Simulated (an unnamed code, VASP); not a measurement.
# Ba3Cr2O8: VASP beside the unnamed code

One calculation is typed for both programs; each brings its own data sets and cutoff. How far apart do they land?

Calculated with the unnamed code; plane waves, with VASP 6.6.1 beside it; single point at PBE, DFT+U.

In doubt: warnings of the run leave room for a lower electronic state, so energies may not be the lowest and differences between runs may mislead.

## (1) The starting structure

It takes space group R-3m (No. 166, trigonal). The conventional cell has a = 5.745 Å, b = 5.745 Å, c = 21.388 Å, α = 90.00°, β = 90.00°, γ = 120.00°. Nearest to Ba lie 12 O at 2.76 to 3.32 Å. Nearest to Ba lie 10 O at 2.63 to 2.93 Å. Nearest to Cr lie 4 O at 1.68 to 1.71 Å. Nearest to O lie 1 Cr at 1.71 Å and 4 Ba at 2.76 to 2.93 Å. O has 1 Cr at 1.68 Å and 4 Ba at 2.63 to 3.32 Å nearest. Farther neighbours and most contacts between anions are not listed.

## (2) VASP: single point, PBE, DFT+U

A single point gives forces, pressure and levels at one fixed geometry, so differences don't come from the geometry; what else differs is listed under the comparison.

Lines of VASP's logs that name or quote its potential files are left out.

File INCAR:

```
SYSTEM = Ba3Cr2O8
PREC = Normal
ENCUT = 480
EDIFF = 1E-06
NELM = 150
ISMEAR = -1
SIGMA = 0.05
LREAL = .FALSE.
ALGO = Normal
GGA = PE
NBANDS = 62
ISPIN = 2
MAGMOM = 0 0 0 3 -3 0 0 0 0 0 0 0 0
LDAU = .TRUE.
LDAUTYPE = 2
LDAUL = -1 2 -1
LDAUU = 0 3.5 0
LDAUJ = 0 0 0
LDAUPRINT = 1
LASPH = .TRUE.
LMAXMIX = 4
LORBIT = 11
LWAVE = .FALSE.
LCHARG = .TRUE.
KPAR = 4
AMIX = 0.2
BMIX = 1E-04
AMIX_MAG = 0.8
BMIX_MAG = 1E-04
```

File POSCAR:

```
Ba3Cr2O8
1.0
    2.8725000000      1.6584386482      7.1294333333
   -2.8725000000      1.6584386482      7.1294333333
    0.0000000000     -3.3168772965      7.1294333333
Ba Cr O
3 2 8
Direct
    0.0000000000      0.0000000000      0.0000000000
    0.2059240000      0.2059240000      0.2059240000
    0.7940760000      0.7940760000      0.7940760000
    0.4070420000      0.4070420000      0.4070420000
    0.5929580000      0.5929580000      0.5929580000
    0.7270300000      0.2420700000      0.7270300000
    0.7270300000      0.7270300000      0.2420700000
    0.2420700000      0.7270300000      0.7270300000
    0.2729700000      0.7579300000      0.2729700000
    0.7579300000      0.2729700000      0.2729700000
    0.2729700000      0.2729700000      0.7579300000
    0.3287200000      0.3287200000      0.3287200000
    0.6712800000      0.6712800000      0.6712800000
```

File KPOINTS:

```
Automatic mesh
0
Gamma
6 6 6
0 0 0
```

PAW data sets: Ba_sv, Cr_pv and O (PBE family, release 64).

On the command line:

```
mpirun -np 4 vasp_std
```

Numbers of over 12 decimals in the logs are rounded to 6 here.

The program printed:

```text
[banner, memory and clock lines left out]
running    4 mpi-ranks, on    1 nodes
 distrk:  each k-point on    1 cores,    4 groups
 distr:  one band on    1 cores,    1 groups

 POSCAR found type information on POSCAR BaCrO
 POSCAR found :  3 types and      13 ions
 LDA part: xc-table for (Slater+PW92), standard interpolation
 POSCAR, INCAR and KPOINTS ok, starting setup
 FFT: planning ... GRIDC
 FFT: planning ... GRID_SOFT
 FFT: planning ... GRID
 WAVECAR not read
 entering main loop
       N       E                     dE             d eps       ncg     rms          rms(c)
DAV:   1     0.102674408891E+04    0.10267E+04   -0.51830E+04  8176   0.153E+03
DAV:   2    -0.936786482902E+01   -0.10361E+04   -0.10013E+04  9880   0.405E+02
DAV:   3    -0.111610661159E+03   -0.10224E+03   -0.10154E+03  9682   0.139E+02
DAV:   4    -0.115175855481E+03   -0.35652E+01   -0.35379E+01 11080   0.244E+01
DAV:   5    -0.115315965229E+03   -0.14011E+00   -0.13990E+00 12144   0.445E+00    0.635E+01
DAV:   6    -0.879773865725E+02    0.27339E+02   -0.10620E+02 11230   0.594E+01    0.200E+01
DAV:   7    -0.890753967789E+02   -0.10980E+01   -0.24455E+01 11000   0.212E+01    0.213E+01
DAV:   8    -0.888996740138E+02    0.17572E+00   -0.16845E+00 11128   0.850E+00    0.122E+01
DAV:   9    -0.892925448499E+02   -0.39287E+00   -0.14866E+00 10458   0.117E+01    0.759E+00
DAV:  10    -0.889070589121E+02    0.38549E+00   -0.44456E-01 10154   0.719E+00    0.117E+00
DAV:  11    -0.888970956051E+02    0.99633E-02   -0.55450E-02 10710   0.148E+00    0.433E-01
DAV:  12    -0.888985369361E+02   -0.14413E-02   -0.25438E-02 11130   0.826E-01    0.303E-01
DAV:  13    -0.888979033304E+02    0.63361E-03   -0.26667E-03 10836   0.364E-01    0.170E-01
DAV:  14    -0.888980457707E+02   -0.14244E-03   -0.18037E-03  9330   0.226E-01    0.705E-02
DAV:  15    -0.888980133014E+02    0.32469E-04   -0.22891E-04 10568   0.894E-02    0.587E-02
DAV:  16    -0.888980123049E+02    0.99656E-06   -0.64642E-05 10868   0.406E-02    0.332E-02
DAV:  17    -0.888980069559E+02    0.53490E-05   -0.42316E-05 10920   0.373E-02    0.964E-03
DAV:  18    -0.888980069607E+02   -0.47567E-08   -0.63256E-06  8836   0.134E-02
   1 F= -.88898007E+02 E0= -.88855935E+02  d E =-.841435E-01  mag=    -0.0000
```

Parts of OUTCAR (step 2):

```text
ion  position               nearest neighbor table
   1  0.000  0.000  0.000-   7 2.76  11 2.76   8 2.76   9 2.76  10 2.76   6 2.76  13 3.32  12 3.32
                            13 3.32  13 3.32  12 3.32  12 3.32   4 3.67   5 3.67   4 3.67   5 3.67
   2  0.206  0.206  0.206-  12 2.63  10 2.82   9 2.82  11 2.82   6 2.93   8 2.93   6 2.93   8 2.93
                             7 2.93   7 2.93   5 3.51   5 3.51   5 3.51   3 3.72   3 3.72   3 3.72
   3  0.794  0.794  0.794-  13 2.63   8 2.82   6 2.82   7 2.82  10 2.93   9 2.93   9 2.93  10 2.93
                            11 2.93  11 2.93   4 3.51   4 3.51   4 3.51   2 3.72   2 3.72   2 3.72
   4  0.407  0.407  0.407-  12 1.68  11 1.71   9 1.71  10 1.71   3 3.51   3 3.51   3 3.51   1 3.67
                             1 3.67   1 3.67
   5  0.593  0.593  0.593-  13 1.68   7 1.71   8 1.71   6 1.71   2 3.51   2 3.51   2 3.51   1 3.67
                             1 3.67   1 3.67
   6  0.727  0.242  0.727-   5 1.71   1 2.76   3 2.82   2 2.93   2 2.93
   7  0.727  0.727  0.242-   5 1.71   1 2.76   3 2.82   2 2.93   2 2.93
   8  0.242  0.727  0.727-   5 1.71   1 2.76   3 2.82   2 2.93   2 2.93
   9  0.273  0.758  0.273-   4 1.71   1 2.76   2 2.82   3 2.93   3 2.93
  10  0.758  0.273  0.273-   4 1.71   1 2.76   2 2.82   3 2.93   3 2.93
  11  0.273  0.273  0.758-   4 1.71   1 2.76   2 2.82   3 2.93   3 2.93
  12  0.329  0.329  0.329-   4 1.68   2 2.63   1 3.32   1 3.32   1 3.32
  13  0.671  0.671  0.671-   5 1.68   3 2.63   1 3.32   1 3.32   1 3.32

  LATTYP: Found a trigonal (rhomboedric) cell.
 ALAT       =     7.8632369069
 COS(alpha) =     0.7331007524

 Subroutine GETGRP returns: Found 12 space group operations
 (whereof 12 operations were pure point group operations)

The static configuration has the point symmetry D_3d.

 Found     32 irreducible k-points:

   k-points           NKPTS =     32   k-points in BZ     NKDIM =     32   number of bands    NBANDS=     62

   dimension x,y,z NGX =    42 NGY =   42 NGZ =   42
   dimension x,y,z NGXF=    84 NGYF=   84 NGZF=   84

   ENCUT  =  480.0 eV  35.28 Ry    5.94 a.u.  14.05 14.05 14.05*2*pi/ulx,y,z

   NELECT =     102.0000    total number of electrons

 k-points in reciprocal lattice and weights: Automatic mesh
   0.00000000  0.00000000  0.00000000       0.005
   0.16666667  0.00000000 -0.00000000       0.028
   0.33333333  0.00000000  0.00000000       0.028
   0.50000000  0.00000000  0.00000000       0.014
   0.16666667  0.16666667 -0.00000000       0.028
   0.33333333  0.16666667  0.00000000       0.056
   0.50000000  0.16666667  0.00000000       0.056
  -0.33333333  0.16666667 -0.00000000       0.056
  -0.16666667  0.16666667  0.00000000       0.028
[...]
-0.33333333  0.50000000  0.33333333       0.028
   0.50000000  0.50000000  0.50000000       0.005

atom =   4  type =  2  l = 2

 onsite density matrix

spin component  1

  0.5686  0.0000  0.0000 -0.1228 -0.0000
  0.0000  0.5993 -0.0000  0.0000 -0.1228
  0.0000 -0.0000  0.4712 -0.0000 -0.0000
 -0.1228  0.0000 -0.0000  0.5993 -0.0000
 -0.0000 -0.1228 -0.0000 -0.0000  0.5686

spin component  2

  0.3319 -0.0000 -0.0000  0.0957  0.0000
 -0.0000  0.2926 -0.0000 -0.0000  0.0957
 -0.0000 -0.0000  0.4218 -0.0000 -0.0000
  0.0957 -0.0000 -0.0000  0.2926  0.0000
  0.0000  0.0957 -0.0000  0.0000  0.3319

 occupancies and eigenvectors

  o =  0.2146  v =  0.0000  0.0000  0.0000  0.0000  0.0000  0.0000 -0.7749  0.0000 -0.0000  0.6321      0.0000  0.0000  0.0000  0.0000  0.0000  0.0000  0.0000  0.0000  0.0000  0.0000
  o =  0.2146  v =  0.0000  0.0000  0.0000  0.0000  0.0000  0.6321  0.0000  0.0000 -0.7749 -0.0000      0.0000  0.0000  0.0000  0.0000  0.0000  0.0000  0.0000  0.0000  0.0000  0.0000
  o =  0.4099  v =  0.0000  0.0000  0.0000  0.0000  0.0000 -0.7749  0.0000  0.0000 -0.6321 -0.0000      0.0000  0.0000  0.0000  0.0000  0.0000  0.0000  0.0000  0.0000  0.0000  0.0000
[...]
o =  0.7077  v =  0.0000  0.0000  0.0000  0.0000  0.0000  0.0000  0.7497  0.0000 -0.0000 -0.6618      0.0000  0.0000  0.0000  0.0000  0.0000  0.0000  0.0000  0.0000  0.0000  0.0000
  o =  0.7077  v =  0.0000  0.0000  0.0000  0.0000  0.0000  0.6618 -0.0000  0.0000 -0.7497 -0.0000      0.0000  0.0000  0.0000  0.0000  0.0000  0.0000  0.0000  0.0000  0.0000  0.0000

 average (electrostatic) potential at core
       1 -35.4221       2 -35.5341       3 -35.5341       4 -74.6719       5 -74.6719
       6 -71.9681       7 -71.9681       8 -71.9681       9 -71.9681      10 -71.9681
      11 -71.9681      12 -72.0452      13 -72.0452

 E-fermi :   3.5310

 spin component 1
 k-point     1 :       0.0000    0.0000    0.0000
  band No.  band energies     occupation
    ...
     48       0.9924      1.00000
     49       1.0293      1.00000
     50       1.2318      1.00000
     51       3.5208      0.55064
     52       3.5208      0.55064
     53       5.7959      0.00000
     54       5.7959      0.00000
     55       5.9293      0.00000
     56       6.0468      0.00000
     57       6.0468      0.00000
    ...

 k-point     2 :       0.1667    0.0000   -0.0000
  band No.  band energies     occupation
    ...
     47       0.9740      1.00000
     48       1.0006      1.00000
     49       1.0304      1.00000
     50       1.1428      1.00000
     51       3.4887      0.69959
     52       3.5744      0.29584
     53       5.7422      0.00000
     54       5.8445      0.00000
     55       5.8744      0.00000
     56       5.9600      0.00000
    ...

 k-point     3 :       0.3333    0.0000    0.0000
  band No.  band energies     occupation
    ...
     47       0.8752      1.00000
     48       0.9903      1.00000
     49       1.0790      1.00000
     50       1.1149      1.00000
     51       3.4263      0.89033
     52       3.6691      0.05944
     53       5.5616      0.00000
     54       5.7439      0.00000
     55       5.8197      0.00000
     56       5.9095      0.00000
    ...

 k-point     4 :       0.5000    0.0000    0.0000
  band No.  band energies     occupation
    ...
     47       0.8497      1.00000
     48       0.9924      1.00000
     49       1.1232      1.00000
     50       1.1245      1.00000
     51       3.3962      0.93678
     52       3.7128      0.02568
     53       5.4420      0.00000
     54       5.7473      0.00000
     55       5.7735      0.00000
     56       5.8659      0.00000
    ...

 k-point     5 :       0.1667    0.1667   -0.0000
  band No.  band energies     occupation
    ...
     47       0.9132      1.00000
     48       1.0530      1.00000
     49       1.0573      1.00000
     50       1.1437      1.00000
     51       3.5023      0.63960
     52       3.5562      0.37644
     53       5.7276      0.00000
     54       5.8491      0.00000
     55       5.8721      0.00000
     56       5.9357      0.00000
    ...

 k-point     6 :       0.3333    0.1667    0.0000
  band No.  band energies     occupation
    ...
     47       0.8973      1.00000
     48       0.9901      1.00000
     49       1.0679      1.00000
     50       1.1101      1.00000
     51       3.4569      0.81499
     52       3.6199      0.14451
     53       5.6074      0.00000
     54       5.7709      0.00000
     55       5.8201      0.00000
     56       5.9155      0.00000
    ...

  Total        5.0852444      5.0852444      7.1578278     -0.0000000     -0.0000000      0.0000000
  in kB       39.9812810     39.9812810     56.2763755     -0.0000000     -0.0000000      0.0000000
  external PRESSURE =      45.4129792 kB  Pullay stress =       0.0000000 kB

  energy-cutoff  :      480.00
  volume of cell :      203.78
      direct lattice vectors                 reciprocal lattice vectors
     2.872500000  1.658438648  7.129433333     0.174064404  0.100496130  0.046754534
    -2.872500000  1.658438648  7.129433333    -0.174064404  0.100496130  0.046754534
     0.000000000 -3.316877296  7.129433333     0.000000000 -0.200992261  0.046754534

 POSITION                                       TOTAL-FORCE (eV/Angst)
 -----------------------------------------------------------------------------------
      0.00000      0.00000      0.00000        -0.000000     -0.000000     -0.000000
      0.00000     -0.00000      4.40436        -0.000000      0.000000     -0.008790
      0.00000     -0.00000     16.98394        -0.000000     -0.000000      0.008790
      0.00000     -0.00000      8.70594        -0.000000     -0.000000      0.458818
      0.00000     -0.00000     12.68236        -0.000000      0.000000     -0.458818
      1.39305     -0.80428     12.09245         0.347762     -0.200781     -0.144774
      0.00000      1.60855     12.09245        -0.000000      0.401561     -0.144774
     -1.39305     -0.80428     12.09245        -0.347762     -0.200781     -0.144774
     -1.39305      0.80428      9.29585        -0.347762      0.200781      0.144774
      1.39305      0.80428      9.29585         0.347762      0.200781      0.144774
      0.00000     -1.60855      9.29585        -0.000000     -0.401561      0.144774
      0.00000     -0.00000      7.03076        -0.000000      0.000000     -0.884669
      0.00000     -0.00000     14.35754        -0.000000     -0.000000      0.884669
 -----------------------------------------------------------------------------------
    total drift:                               -0.000000     -0.000000      0.000000

  FREE ENERGIE OF THE ION-ELECTRON SYSTEM (eV)
  ---------------------------------------------------
  free  energy   TOTEN  =       -88.8980069607 eV

  energy  without entropy=      -88.8138634907  energy(sigma->0) =      -88.85593523

 total charge
# of ion       s       p       d       tot
------------------------------------------
    1        1.996   5.634   0.242   7.873
    2        2.000   5.635   0.267   7.902
    3        2.000   5.635   0.267   7.902
    4        0.514   6.614   4.421  11.549
    5        0.514   6.614   4.421  11.549
    6        1.582   3.427   0.000   5.009
    7        1.582   3.427   0.000   5.009
    8        1.582   3.427   0.000   5.009
    9        1.582   3.427   0.000   5.009
   10        1.582   3.427   0.000   5.009
   11        1.582   3.427   0.000   5.009
   12        1.586   3.416   0.000   5.002
   13        1.586   3.416   0.000   5.002
--------------------------------------------------
tot         19.686  57.526   9.618  86.830

 magnetization (x)
# of ion       s       p       d       tot
------------------------------------------
    1        0.000   0.000   0.000   0.000
    2       -0.001   0.001   0.001   0.001
    3        0.001  -0.001  -0.001  -0.001
    4        0.007   0.008   1.136   1.151
    5       -0.007  -0.008  -1.136  -1.151
    6        0.001   0.040   0.000   0.041
    7        0.001   0.040   0.000   0.041
    8        0.001   0.040   0.000   0.041
    9       -0.001  -0.040   0.000  -0.041
   10       -0.001  -0.040   0.000  -0.041
   11       -0.001  -0.040   0.000  -0.041
   12       -0.001  -0.049   0.000  -0.050
   13        0.001   0.049   0.000   0.050
--------------------------------------------------
tot          0.000   0.000   0.000   0.000

[... 1 further part left out ...]
```

Harder data sets than Ba_sv exist (the GW ones), and pressures, volumes and forces can shift noticeably with them.

(Continued in part 2 of 2.)

[Lines on the potential files, build, host, timing and source positions are cut from VASP's logs without a mark.]

[Logs are printed without paths, hosts, clocks, repeated set-up lines and the standing remarks that a program may print on its own settings, such as how far it seeks lower states.]

[Hosts, paths, dates, database ids (printed as entryN), source tags and the programs' standing remarks are cut or masked in the printed files.]
